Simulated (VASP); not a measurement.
# KSe3 (C2) in VASP: single point with PBEsol

Aim: the single point of KSe3 with PBEsol.

Program: VASP 6.6.1. These are calculated values, not measurements. Logs are shortened: lines on timing, memory, paths and dates and some standing lists are left out, and cuts for length are marked.

### 1 The cell of the first run

It takes space group C2 (No. 5, monoclinic). Conventional cell: a = 11.718 Å, b = 5.472 Å, c = 8.354 Å, α = 90.00°, β = 111.49°, γ = 90.00°. K (site symmetry 1) has 13 Se at 3.31 to 4.54 Å and 1 K at 4.01 Å within 4.6 Å. Se (site symmetry 1) has 3 Se at 2.54 to 3.08 Å and 2 K at 3.43 to 3.47 Å within 3.5 Å. Within 4.2 Å of Se (site symmetry 1) lie 6 Se at 2.40 to 4.13 Å and 4 K at 3.31 to 3.97 Å. Within 3.4 Å of Se (site symmetry 1) lie 4 Se at 2.40 to 3.35 Å and 1 K at 3.38 Å.

### 2 Single point, PBEsol

The input, INCAR:

```
SYSTEM = KSe3
ALGO = Normal
EDIFF = 1E-6
ENCUT = 520
GGA = PS
ISIF = 2
ISMEAR = 0
LASPH = .True.
LCHARG = .True.
LELF = .True.
LREAL = .False.
LVHAR = .True.
LWAVE = .False.
NBANDS = 37
NELM = 100
PREC = Accurate
SIGMA = 0.05
```

The input, KPOINTS:

```
k-points
0
Gamma
  6 6 4
  0 0 0
```

The input, POSCAR:

```
KSe3
1.0
    0.0000000000     -5.4715320000      0.0000000000
   -5.8588450000      2.7357660000      0.0000000000
    3.0605020000      0.0000000000     -7.7736400000
K Se
2 6
Direct
    0.0329050000      0.2051480000      0.7520820000
    0.8277570000      0.7948520000      0.2479180000
    0.2983090000      0.7275890000      0.4786150000
    0.5707200000      0.2724110000      0.5213850000
    0.1375210000      0.3237990000      0.1911520000
    0.8137220000      0.6762010000      0.8088480000
    0.2907460000      0.8004260000      0.7964790000
    0.4903200000      0.1995740000      0.2035210000
```

Potentials or basis: VASP PAW PBE potentials, release 64 (K_sv, Se).

Command:

```sh
> cat potpaw_PBE.64/K_sv/POTCAR potpaw_PBE.64/Se/POTCAR > POTCAR
> mpirun -np 1 vasp_std > vasp.out
```

OUTCAR:

```text
SYSTEM = KSe3
   EDIFF = 1E-6
   ENCUT = 520
   GGA = PS
   ISIF = 2
   ISMEAR = 0
   LASPH = .True.
   LREAL = .False.
   NELM = 100
   PREC = Accurate

 ion  position               nearest neighbor table
   1  0.033  0.205  0.752-
   2  0.828  0.795  0.248-
   3  0.298  0.728  0.479-   7 2.54   5 2.69
   4  0.571  0.272  0.521-   8 2.54   6 2.69
   5  0.138  0.324  0.191-   8 2.40   3 2.69
   6  0.814  0.676  0.809-   7 2.40   4 2.69
   7  0.291  0.800  0.796-   6 2.40   3 2.54
   8  0.490  0.200  0.204-   5 2.40   4 2.54

  LATTYP: Found a base centered monoclinic cell.
 ALAT       =    11.7176900000
 B/A-ratio  =     0.4669463008
 C/A-ratio  =     0.7129740671
 COS(beta)  =    -0.3663337484

  Lattice vectors:

 A1 = (  -5.8588450000,  -2.7357660000,   0.0000000000)
 A2 = (  -5.8588450000,   2.7357660000,   0.0000000000)
 A3 = (   3.0605020000,   0.0000000000,  -7.7736400000)

Analysis of symmetry for initial positions (statically):
=====================================================================
 Subroutine PRICEL returns:
 Original cell was already a primitive cell.

 Routine SETGRP: Setting up the symmetry group for a
 base centered monoclinic supercell.

 Subroutine GETGRP returns: Found  2 space group operations
 (whereof  2 operations were pure point group operations)
 out of a pool of  4 trial point group operations.

The static configuration has the point symmetry C_2 .

Analysis of symmetry for dynamics (positions and initial velocities):
=====================================================================
 Subroutine PRICEL returns:
 Original cell was already a primitive cell.

 Routine SETGRP: Setting up the symmetry group for a
 base centered monoclinic supercell.

 Subroutine GETGRP returns: Found  2 space group operations
 (whereof  2 operations were pure point group operations)
 out of a pool of  4 trial point group operations.

The dynamic configuration has the point symmetry C_2 .

 Subroutine INISYM returns: Found  2 space group operations
 (whereof  2 operations are pure point group operations),
 and found     1 'primitive' translations

----------------------------------------------------------------------------------------

                                     Primitive cell

  volume of cell :     249.1985

  direct lattice vectors                    reciprocal lattice vectors
     0.000000000 -5.471532000  0.000000000    -0.085341053 -0.182764169 -0.033598991
    -5.858845000  2.735766000  0.000000000    -0.170682105  0.000000000 -0.067197983
     3.060502000  0.000000000 -7.773640000     0.000000000  0.000000000 -0.128639865

  length of vectors
     5.471532000  6.466102407  8.354409096     0.204486501  0.183433775  0.128639865

  position of ions in fractional coordinates (direct lattice)
     0.032905000  0.205148000  0.752082000
     0.827757000  0.794852000  0.247918000
     0.298309000  0.727589000  0.478615000
     0.570720000  0.272411000  0.521385000
     0.137521000  0.323799000  0.191152000
     0.813722000  0.676201000  0.808848000
     0.290746000  0.800426000  0.796479000
     0.490320000  0.199574000  0.203521000

  ion indices of the primitive-cell ions
   primitive index   ion index
                 1           1
                 2           2
                 3           3
                 4           4
                 5           5
                 6           6
                 7           7
                 8           8

----------------------------------------------------------------------------------------

 KPOINTS: k-points

Automatic generation of k-mesh.
 Grid dimensions read from file:
 generate k-points for:    6    6    4

 Generating k-lattice:

  Cartesian coordinates                     Fractional coordinates (reciprocal lattice)
    -0.014223509 -0.030460695 -0.005599832     0.166666667  0.000000000  0.000000000
    -0.028447018  0.000000000 -0.011199664     0.000000000  0.166666667  0.000000000
     0.000000000  0.000000000 -0.032159966     0.000000000  0.000000000  0.250000000

  Length of vectors
     0.034081083  0.030572296  0.032159966

  Shift w.r.t. Gamma in fractional coordinates (k-lattice)
     0.000000000  0.000000000  0.000000000

 Subroutine IBZKPT returns following result:
 ===========================================

 Found     47 irreducible k-points:

 Following reciprocal coordinates:
            Coordinates               Weight
  0.000000  0.000000  0.000000      1.000000
  0.166667  0.000000  0.000000      4.000000
  0.333333  0.000000  0.000000      4.000000
  0.500000  0.000000  0.000000      2.000000
  0.000000  0.166667  0.000000      2.000000
  0.166667  0.166667 -0.000000      4.000000
[... 16 lines left out ...]
  0.500000  0.166667  0.250000      4.000000
 -0.333333  0.166667  0.250000      4.000000
 [... further k-points ...]
   k-points           NKPTS =     47   k-points in BZ     NKDIM =     47   number of bands    NBANDS=     37
   number of dos      NEDOS =    301   number of ions     NIONS =      8
   total plane-waves  NPLWV = 129024
   dimension x,y,z NGX =    42 NGY =   48 NGZ =   64
   dimension x,y,z NGXF=    84 NGYF=   96 NGZF=  128
   ions per type =               2   6
   NGX,Y,Z   is equivalent  to a cutoff of  12.76, 12.34, 12.74 a.u.
   NGXF,Y,Z  is equivalent  to a cutoff of  25.52, 24.68, 25.47 a.u.
 SYSTEM =  KSe3
   PREC   = accura    normal or accurate (medium, high low for compatibility)
   ISTART =      0    job   : 0-new  1-cont  2-samecut
   ICHARG =      2    charge: 1-file 2-atom 10-const
   ISPIN  =      1    spin polarized calculation?
   LNONCOLLINEAR =      F non collinear calculations
   LSORBIT =      F    spin-orbit coupling
   LASPH  =      T    aspherical Exc in radial PAW
   ENCUT  =  520.0 eV  38.22 Ry    6.18 a.u.  10.17 12.02 15.53*2*pi/ulx,y,z
   NELM   =    100;   NELMIN=  2; NELMDL= -5     # of ELM steps
   EDIFF  = 0.1E-05   stopping-criterion for ELM
   LREAL  =      F    real-space projection
   EDIFFG = 0.1E-04   stopping-criterion for IOM
   NSW    =      0    number of steps for IOM
   IBRION =     -1    ionic relax: 0-MD 1-quasi-New 2-CG
   NFREE  =      0    steps in history (QN), initial steepest desc. (CG)
   ISIF   =      2    stress and relaxation
   ISYM   =      2    0-nonsym 1-usesym 2-fastsym
   POTIM  = 0.5000    time-step for ionic-motion
   TEBEG  =    0.0;   TEEND  =   0.0 temperature during run
   PSTRESS=    0.0 pullay stress
   NELECT =      54.0000    total number of electrons
   NUPDOWN=      -1.0000    fix difference up-down
   EMIN   =  10.00;   EMAX   =-10.00  energy-range for DOS
   EFERMI =   0.00;   METHOD = LEGACY
   ISMEAR =     0;   SIGMA  =   0.05  broadening in eV -4-tet -1-fermi 0-gaus
   EFERMI_NEDOS =   21; number of points for ismear=-14 and -15
   IALGO  =     38    algorithm
   IMIX   =      4    mixing-type and parameters
     AMIX     =   0.40;   BMIX     =  1.00
     AMIX_MAG =   1.60;   BMIX_MAG =  1.00
  volume/ion in A,a.u.               =      31.15       210.21
  Fermi-wavevector in a.u.,A,eV,Ry     =   0.983311  1.858189 13.155484  0.966901
  Thomas-Fermi vector in A             =   2.114460
   LORBIT       =      0    0 simple, 1 ext, 2 COOP (PROOUT), +10 PAW based schemes
   GGA     = PS    functional components
   LHFCALC =     F    Hartree Fock is set to
   AEXX    =    0.0000 exact exchange contribution
   IVDW    =     0    specifies the selected vdW correction
   LEPSILON=     F    determine dielectric tensor
   LRPA    =     F    only Hartree local field effects (RPA)
 non-spin polarized calculation
 Gauss-broadening in eV      SIGMA  =   0.05
  energy-cutoff  :      520.00
  volume of cell :      249.20
 maximum number of plane-waves:      6736
 NGX is ok and might be reduce to    42
   NGX = 21   NGY = 25   NGZ = 31

 number of electron      53.9999998 magnetization

 Free energy of the ion-electron system (eV)
  ---------------------------------------------------
  ext. energy  EPLUGINS =         0.00000000
  ---------------------------------------------------
  free energy    TOTEN  =       -28.75594995 eV

  energy without entropy =      -28.75594733  energy(sigma->0) =      -28.75594864

 E-fermi :   1.8389     XC(G=0):  -8.2974

 val. band max:        1.7191305977   @ k =   0.3333   0.3333   0.5000
 cond. band min:       1.9657854199   @ k =   0.5000   0.1667   0.5000
 fundamental gap:      0.2466548222
 Fermi energy:         1.8389332947

 k-point     1 :       0.0000    0.0000    0.0000
  band No.  band energies     occupation
      1     -28.4890      2.00000
      2     -28.4831      2.00000
      3     -13.3128      2.00000
      4     -12.6909      2.00000
      5     -12.1665      2.00000
      6     -12.0686      2.00000
[... 29 lines left out ...]
     36       6.6177      0.00000
     37       6.9876      0.00000

 k-point     2 :       0.1667    0.0000    0.0000
  band No.  band energies     occupation
      1     -28.4888      2.00000
      2     -28.4831      2.00000
      3     -13.2630      2.00000
      4     -12.6913      2.00000
      5     -12.1614      2.00000
      6     -12.0742      2.00000
[... 29 lines left out ...]
     36       6.7381      0.00000
     37       7.0893      0.00000

 k-point     3 :       0.3333    0.0000    0.0000
  band No.  band energies     occupation
      1     -28.4886      2.00000
      2     -28.4831      2.00000
      3     -13.1362      2.00000
      4     -12.7073      2.00000
      5     -12.1553      2.00000
      6     -12.0998      2.00000
[... 29 lines left out ...]
     36       6.9436      0.00000
     37       7.0306      0.00000
[... 761 lines left out ...]
 k-point    23 :       0.5000    0.1667    0.2500
  band No.  band energies     occupation
      1     -28.4884      2.00000
      2     -28.4831      2.00000
      3     -13.0085      2.00000
      4     -12.7920      2.00000
      5     -12.1562      2.00000
      6     -12.1156      2.00000
[... 29 lines left out ...]
     36       6.9091      0.00000
     37       7.5027      0.00000

 k-point    24 :      -0.3333    0.1667    0.2500
  band No.  band energies     occupation
      1     -28.4885      2.00000
      2     -28.4832      2.00000
      3     -13.1048      2.00000
      4     -12.7460      2.00000
      5     -12.1314      2.00000
      6     -12.0842      2.00000
[... 29 lines left out ...]
     36       6.8572      0.00000
     37       7.1871      0.00000

 [... further k-points ...]

------------------------ aborting loop because EDIFF is reached ----------------------------------------

  FORCE on cell =-STRESS in cart. coord.  units (eV):
  Direction    XX          YY          ZZ          XY          YZ          ZX
  --------------------------------------------------------------------------------------
  -------------------------------------------------------------------------------------
  Total       -2.6367037     -2.5556838     -3.3289905      0.0000000      0.0000000     -0.2381790
  in kB      -16.9522185    -16.4313151    -21.4031533      0.0000000      0.0000000     -1.5313294
  external PRESSURE =     -18.2622290 kB  Pullay stress =       0.0000000 kB

 VOLUME and BASIS-vectors are now :
 -----------------------------------------------------------------------------
  energy-cutoff  :      520.00
  volume of cell :      249.20
      direct lattice vectors                 reciprocal lattice vectors
     0.000000000 -5.471532000  0.000000000    -0.085341053 -0.182764169 -0.033598991
    -5.858845000  2.735766000  0.000000000    -0.170682105  0.000000000 -0.067197983
     3.060502000  0.000000000 -7.773640000     0.000000000  0.000000000 -0.128639865

 POSITION                                       TOTAL-FORCE (eV/Angst)
 -----------------------------------------------------------------------------------
      1.09982      0.38120     -5.84641        -0.025212     -0.014131     -0.005367
     -3.89816     -2.35457     -1.92723         0.025212     -0.014131      0.005367
     -2.79803      0.35831     -3.72058         0.020143     -0.005530     -0.100020
     -0.00031     -2.37746     -4.05306        -0.020143     -0.005530      0.100020
     -1.31207      0.13339     -1.48595         0.025419     -0.055431     -0.153141
     -1.48628     -2.60238     -6.28769        -0.025419     -0.055431      0.153141
     -2.25195      0.59895     -6.19154         0.000631      0.075093      0.191798
     -0.54640     -2.13681     -1.58210        -0.000631      0.075093     -0.191798
 -----------------------------------------------------------------------------------
    total drift:                                0.000004     -0.000080      0.000002

  FREE ENERGIE OF THE ION-ELECTRON SYSTEM (eV)
  ---------------------------------------------------
  free  energy   TOTEN  =       -28.7559499497 eV

  energy  without entropy=      -28.7559473348  energy(sigma->0) =      -28.75594864
```

Run time: 7.1 min. Hardware: 1 thread of AMD EPYC 7R43 (Zen 3), shared host; peak memory 0.52 GiB.

Results:

- Free energy: -28.7559 eV
- Pressure: -1.8 GPa
- Largest force: 0.206 eV/Å
- Band gap on the k mesh: 0.25 eV (least direct gap 0.33 eV)

Forces on the atoms (eV/Å):
```
K   -0.025 -0.014 -0.005
K    0.025 -0.014  0.005
Se   0.020 -0.006 -0.100
Se  -0.020 -0.006  0.100
Se   0.025 -0.055 -0.153
Se  -0.025 -0.055  0.153
Se   0.001  0.075  0.192
Se  -0.001  0.075 -0.192
```

Caveat: semilocal functionals underestimate gaps, and a narrow one can read as zero; the PAW data sets were made with another functional, which shifts forces and pressure a little. A k mesh can miss the band edges.
